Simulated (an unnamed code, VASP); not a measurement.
# BP in two plane-wave programs, part 3 of 3

Wanted: the spread between two codes on one cell, functional and k mesh. The cell is taken from a series of runs on this material, whose earlier steps may have relaxed, scaled, displaced or heated it; both programs get it as it stands.

VASP 6.6.1 and the unnamed code.

So far: Starting point; VASP: zone-centre phonons, LDA.

### 3. The unnamed code: zone-centre phonons, LDA

Level of this step: the unnamed code beside VASP: Kohn-Sham DFT, plane waves, LDA (unnamed code).

The unnamed code runs on its default PAW (the set named soft_2) files.

The same cell, functional (in two slightly different forms) and mesh now go to the unnamed code, which takes its cutoff from its data sets.

Input file input.yaml:

```yaml
crystal:
  lattice:
    - [3.1582631242, 0.0, 0.0]
    - [-1.5791315621, 2.7351360974, 0.0]
    - [0.0, 0.0, 5.2412266013]
  atoms:
    - { symbol: B, position: [0.6666666667, 0.3333333333, 0.5004740495] }
    - { symbol: B, position: [0.3333333333, 0.6666666667, 0.0004740495] }
    - { symbol: P, position: [0.6666666667, 0.3333333333, 0.8745259505] }
    - { symbol: P, position: [0.3333333333, 0.6666666667, 0.3745259505] }
kpoints:
  mp_grid: { grid: [12, 12, 6] }
hamiltonian:
  xc: lda
scf:
  occupations: { method: fixed }
output:
  eigenvalues: true
phonons:
  method: dfpt
  dielectric: true
  rigid_motions: translations
```

On the command line:

```
dft run input.yaml --threads 2 --pin off --max-ram 5120MiB --backend cpu --events-out ev --progress --plain --runs-dir out
```

Numbers of over 12 decimals in the logs are rounded to 6 here.

Log:

```text
Engine: dft, x86_64-unknown-linux-gnu
Pseudopotentials: kind: paw
Pseudopotential: B, paw, valence charge 3, recommended cutoff 420 eV (normal), B.paw
Pseudopotential: P, paw, valence charge 5, recommended cutoff 420 eV (normal), P.paw
Functional definition: SPW92
  exchange = slater_x
  correlation = pw_c
Crystal: 4 atoms, lattice volume = 45.275 Å³
Basis set: ecut = 420 eV, 881 PW (Γ), exchange–correlation on 48×48×72 points (8 copies of the dense FFT grid, shifted against one another)
Bands: 12, of which v1, the nominal top of the filled ones, is band 8 counted from 1 (7 counted from 0)
Symmetry: 12 space group operations
k-points: 242 of 864 (irreducible under 2 space group operations, time reversal used)
Non-local potential: B, projectors of the file, l = 0: 2, l = 1: 2, l = 2: 1
Non-local potential: P, projectors of the file, l = 0: 2, l = 1: 2, l = 2: 2
PAW form: soft (Blöchl's): semilocal exchange-correlation on the pseudo side does not see the compensation charge
PAW frozen core: B, regenerated for the run's functional, and the local potential with it (the file was generated under x = pbe(κ = 0.804, μ = 0.219515), c = pbe(β = 0.066725))
PAW frozen core: P, regenerated for the run's functional, and the local potential with it (the file was generated under x = pbe(κ = 0.804, μ = 0.219515), c = pbe(β = 0.066725))
PAW one-centre angular grid: B, 110 points (default); XC on 64 Gauss nodes
PAW one-centre angular grid: P, 110 points (default); XC on 64 Gauss nodes
Initial density: superposition of atomic densities (neutral atoms: chi_scale 0, normalization atom), corrected by the library's trained network
Initial wavefunctions: pseudopotential atomic-orbital guess
Functional: x = slater, c = lda
SCF iter   1: F=—  HF=-1753.238751 eV  |F-HF|=—  |Δ(HF+E_count)|=         —  Δρ=5.08e-3  dr2=8.19e-3  ethr=1.77e-3  ⟨swp⟩=4.7  Hψ=16889  notcnv=0  defer=459
preconditioner: auto → none  [insulator: Δε(μ)=0.779 eV  Ē_g=10.799 eV  n_scr=2 (ndim 8)  ℏωp=22.1 eV  f_vac=0.000  ε∞_Penn≈5.2]
SCF iter   2: F=—  HF=-1753.237243 eV  |F-HF|=—  |Δ(HF+E_count)|=   1.51e-3  Δρ=2.23e-3  dr2=1.16e-3  ethr=5.12e-5  ⟨swp⟩=3.0  Hψ=7176  notcnv=0  defer=481
SCF iter   3: F=—  HF=-1753.237005 eV  |F-HF|=—  |Δ(HF+E_count)|=   2.39e-4  Δρ=9.27e-4  dr2=1.87e-4  ethr=7.24e-6  ⟨swp⟩=2.7  Hψ=4871  notcnv=0  defer=481
SCF iter   4: F=—  HF=-1753.236973 eV  |F-HF|=—  |Δ(HF+E_count)|=   3.14e-5  Δρ=5.96e-5  dr2=1.52e-6  ethr=1.17e-6  ⟨swp⟩=1.0  Hψ=2904  notcnv=0  defer=464
SCF iter   5: F=—  HF=-1753.236973 eV  |F-HF|=—  |Δ(HF+E_count)|=   1.90e-7  Δρ=1.42e-5  dr2=3.60e-8  ethr=9.52e-9  ⟨swp⟩=2.0  Hψ=4817  notcnv=0  defer=421
SCF iter   6: F=—  HF=-1753.236973 eV  |F-HF|=—  |Δ(HF+E_count)|=   3.50e-9  Δρ=2.79e-6  dr2=3.33e-9  ethr=2.25e-10  ⟨swp⟩=2.2  Hψ=4869  notcnv=0  defer=421
SCF iter   7: F=-1753.236973 eV  HF=-1753.236973 eV  |F-HF|=3.34e-11  |Δ(HF+E_count)|=   1.09e-9  Δρ=3.37e-7  dr2=4.95e-11  ethr=1.00e-12  ⟨swp⟩=9.0  Hψ=23320  notcnv=0
SCF 1 converged in 7 iterations: F = -1753.236973 eV  dr2 = 4.95e-11
  greatest PAW one-centre occupation: 0.772 electrons in one spin orbital (limit 2), on the P atom at site 3 (counted from 0), in its partial waves of l = 0
DFPT response loops at Γ: preconditioner auto → Resta (q_TF=auto, 2.294 Å⁻¹)  ε∞=8.7 (no band partly filled); β = 1.00, the filter's whole step (`scf.mixing.beta` (0.50) is not read by the response loops at its default; to damp them type it under 1.00, their step now; it binds the ground state too); Broyden in place of MSR1
── the response to a field inside a basis, on 12×12×6 k-points: an SCF that follows is theirs, and a resumed run solves both again ──
Bands: 9, of which v1, the nominal top of the filled ones, is band 8 counted from 1 (7 counted from 0)
k-points: 126 of 864 (irreducible under 4 space group operations, time reversal used)
Initial density: handed on by an earlier stage of this run
Initial wavefunctions: pseudopotential atomic-orbital guess (no wavefunctions were taken with the density)
Eigensolver: Dense (126 Hₖ)
SCF iter   1: F=—  HF=-1753.237158 eV  |F-HF|=—  |Δ(HF+E_count)|=         —  Δρ=1.56e-4  dr2=1.56e-6  ethr=1.00e-1
preconditioner: auto → none  [insulator: Δε(μ)=1.142 eV  Ē_g=9.294 eV  n_scr=2 (ndim 8)  ℏωp=22.1 eV  f_vac=0.000  ε∞_Penn≈6.6]
SCF iter   2: F=—  HF=-1753.237160 eV  |F-HF|=—  |Δ(HF+E_count)|=   1.39e-6  Δρ=7.89e-5  dr2=3.94e-7  ethr=9.74e-9
SCF iter   3: F=-1753.237160 eV  HF=-1753.237160 eV  |F-HF|=3.13e-8  |Δ(HF+E_count)|=   5.03e-7  Δρ=8.68e-6  dr2=4.04e-8  ethr=2.46e-9
SCF 1 converged in 3 iterations: F = -1753.237160 eV  dr2 = 4.04e-8
DFPT response loops at Γ: preconditioner auto → Resta (q_TF=auto, 2.294 Å⁻¹)  ε∞=7.2 (no band partly filled); β = 1.00, the filter's whole step (`scf.mixing.beta` (0.50) is not read by the response loops at its default; to damp them type it under 1.00, their step now; it binds the ground state too); Broyden in place of MSR1
WARN: field response: ε∞ stands inside a basis, on 12×12×6 points; the force constants stand on the 12×12×6 k-mesh, whose period is 12.21 times the interband length at k = (0.0000, 0.0000, 0.0000), direct gap 2.729 eV, under 14: take them and everything formed from them as unconverged, and compare with a denser kpoints.mp_grid
SCF converged after 7 iterations
Free energy (F): -1753.236973 eV
Harris-Foulkes:  -1753.236973 eV  (|F-HF|=3.34e-11)
Internal energy: -1753.236973 eV  (E = F + TS)
E sigma→0 (E₀):  -1753.236973 eV
Fermi energy:    9.808467 eV
--- Per-component energies (eV) ---
  E_band       = 46.465733
  E_kinetic    = 247.270206
  E_local      = -137.084028  (includes V_loc(G=0)·N_el)
  E_nonlocal   = 94.217491
  E_hartree    = 33.818860
  E_xc         = -189.921079
  E_vxc        = -202.523551  (∫ρ·V_xc dr)
  E_paw        = -1225.533131  (= ΣΔE_a)
  E_vpaw       = -23.052102  (= ΣTr[D̂ρ^β])
  E_aug_tail   = -0.000000  (compensation charges beyond the density's cutoff)
  E_ewald      = -576.331664
  E_core_change = 0.326372  (= ΣΔE_core)
  E_smearing   = -0.000000  (= −TS)
  E_closure    = 0.000000  (closes the sum)
  Σ components = -1753.236973   (vs F -1753.236973, Δ=0.00e0)
--- Band table (eV; the first three rows and the last of 242) ---
  k-point 0: bands = [... 4 lower, 7.6481, 9.3441, 9.8085, 9.8085, 12.5379, 12.5379, 13.0070, 13.1596]
  k-point 1: bands = [... 4 lower, 7.7478, 8.3866, 9.5708, 9.5708, 12.7592, 12.7592, 13.2180, 13.3893]
  k-point 2: bands = [... 4 lower, 8.0387, 8.0387, 9.0478, 9.0478, 13.2844, 13.2844, 13.3786, 13.6721]
  k-point 241: bands = [... 4 lower, 4.0857, 4.0857, 6.5597, 6.5597, 13.0741, 13.0741, 15.2268, 15.2268]
--- Phonons (Γ-DFPT): 4 representative perturbations + reference, on 242 of 864 k-points (Σ response iterations 12) ---
  k mesh reduced under 2 symmetry operations, with k and −k counted as one. Each operation leaves every solved perturbation unchanged. A smaller set is not considered because the run solves the response to a homogeneous field
  ASR residual: 1.911e-4 → 0.000e0 eV/Å²; symmetrization residual: 4.785e-7 eV/Å²
  ASR residual per site (eV/Å²): 1.91e-4 1.91e-4 5.96e-5 5.96e-5
  Γ frequencies (cm⁻¹): 0.00 0.00 0.00 213.50 213.50 519.34 774.69 779.53 779.53 806.92 817.40 817.40
  ε∞ (high-frequency dielectric tensor):
        8.977986     0.000000     0.000000
        0.000000     8.977986     0.000000
        0.000000     0.000000     9.466198
  ε⁰ (static dielectric tensor: ions relaxed, cell fixed):
        9.155467     0.000000     0.000000
        0.000000     9.155467     0.000000
        0.000000     0.000000     9.651579
  ε⁰ − ε∞ (ionic part):
        0.177482     0.000000     0.000000
        0.000000     0.177482     0.000000
        0.000000     0.000000     0.185381
  softest optical mode at Γ: 213.50 cm⁻¹; the repairs (sum rule, projections) moved no ω² at Γ by more than (2.23 cm⁻¹)²
  Born effective charges Z* (e; rows j = field, columns β = displacement):
    site 0:
        -0.66118    0.00000   -0.00000
         0.00000   -0.66118   -0.00000
        -0.00000    0.00000   -0.66708
    site 1:
        -0.66118    0.00000    0.00000
        -0.00000   -0.66118   -0.00000
         0.00000    0.00000   -0.66708
    site 2:
         0.66118   -0.00000    0.00000
         0.00000    0.66118   -0.00000
         0.00000   -0.00000    0.66708
    site 3:
         0.66118    0.00000   -0.00000
        -0.00000    0.66118    0.00000
        -0.00000    0.00000    0.66708
  Z* charge neutrality: 2.669e-3 e pre-enforcement
  solved inside a basis spanned on kpoints, on 12×12×6 k-points, its susceptibility summed on 18×18×10: ε∞ is read to err by 3.0e-2, Z* by 6.6e-3 e (field_mesh: kpoints solves on kpoints); Z* is corrected for what the basis lacks
  optical modes at Γ without the LO–TO term, one row a degenerate level:
      ω (cm⁻¹)  modes    IR ((D/Å)²/amu)
        213.50      2             0.0000
        519.34      1             0.0000
        774.69      1             0.0000
[...]
optical modes at Γ + LO–TO along q̂ = [1.0000, 0.0000, 0.0000]:
      ω (cm⁻¹)  modes    IR ((D/Å)²/amu)
[...]
optical modes at Γ + LO–TO along q̂ = [0.0000, 1.0000, 0.0000]:
      ω (cm⁻¹)  modes    IR ((D/Å)²/amu)
[...]
817.40      1             2.5172
        825.44      1             2.5172
  optical modes at Γ + LO–TO along q̂ = [0.0000, 0.0000, 1.0000]:
      ω (cm⁻¹)  modes    IR ((D/Å)²/amu)
        213.50      2             0.0000
        519.34      1             0.0000
        774.69      1             0.0000
        779.53      2             0.0000
        814.79      1             2.5623
        817.40      2             5.0345
```

Elapsed: 61 s, on 2 threads of Intel Xeon Platinum 8259CL at 2.50GHz (Skylake/Cascade Lake), shared host; peak memory 0.86 GiB.

### 4. Comparison

Known differences besides the potentials themselves: fixed occupations in the unnamed code, narrow Gaussian smearing in VASP; VASP's response is taken on the typed mesh, the unnamed code refines its own for the field response alone; the cutoff is 420 eV in the unnamed code and 500 eV in VASP; VASP's log shows a relativistic correction to its local exchange, the unnamed code's none. Total energies have different zeros and are not compared.

Both answers:

```
                                    quantity  unnamed  VASP  difference
                                       ε∞ xx    8.98   9.01     -0.35 %
                                       ε∞ yy    8.98   9.01     -0.35 %
                                       ε∞ zz    9.47   9.47     -0.03 %
Born charge of B1 (mean of the diagonal) (e)   -0.66  -0.65       -0.02
Born charge of P3 (mean of the diagonal) (e)    0.66   0.65       +0.02
                  optical mode 1 to 2 (cm⁻¹)   213.5  214.0     -0.24 %
                       optical mode 3 (cm⁻¹)   519.3  519.4     -0.01 %
                       optical mode 4 (cm⁻¹)   774.7  774.2     +0.07 %
                  optical mode 5 to 6 (cm⁻¹)   779.5  777.3     +0.29 %
                       optical mode 7 (cm⁻¹)   806.9  805.0     +0.24 %
                  optical mode 8 to 9 (cm⁻¹)   817.4  816.1     +0.16 %
```

Modes are paired by rising frequency, not by their patterns, so a pair may set unlike modes beside each other; they are those without the splitting of longitudinal modes.

### 5. Results

| Quantity | Value |
| --- | --- |
| r.m.s. difference of the optical zone-centre modes, each program's sorted by frequency (zone-centre phonons, LDA) | 1.4 cm⁻¹ |

The r.m.s. difference of the optical zone-centre modes, each program's sorted by frequency is 1.4 cm⁻¹ (zone-centre phonons, LDA). Such differences can come from data sets, numerical settings and the points named under the comparisons, not from the functional's error against experiment.

[Lines on the potential files, build, host, timing and source positions are cut from VASP's logs without a mark.]

[Logs are printed without paths, hosts, clocks, repeated set-up lines and the standing remarks that a program may print on its own settings, such as how far it seeks lower states.]

[Hosts, paths, dates, database ids (printed as entryN), source tags and the programs' standing remarks are cut or masked in the printed files.]

[VASP runs that did not converge can be left out without a line of their own.]
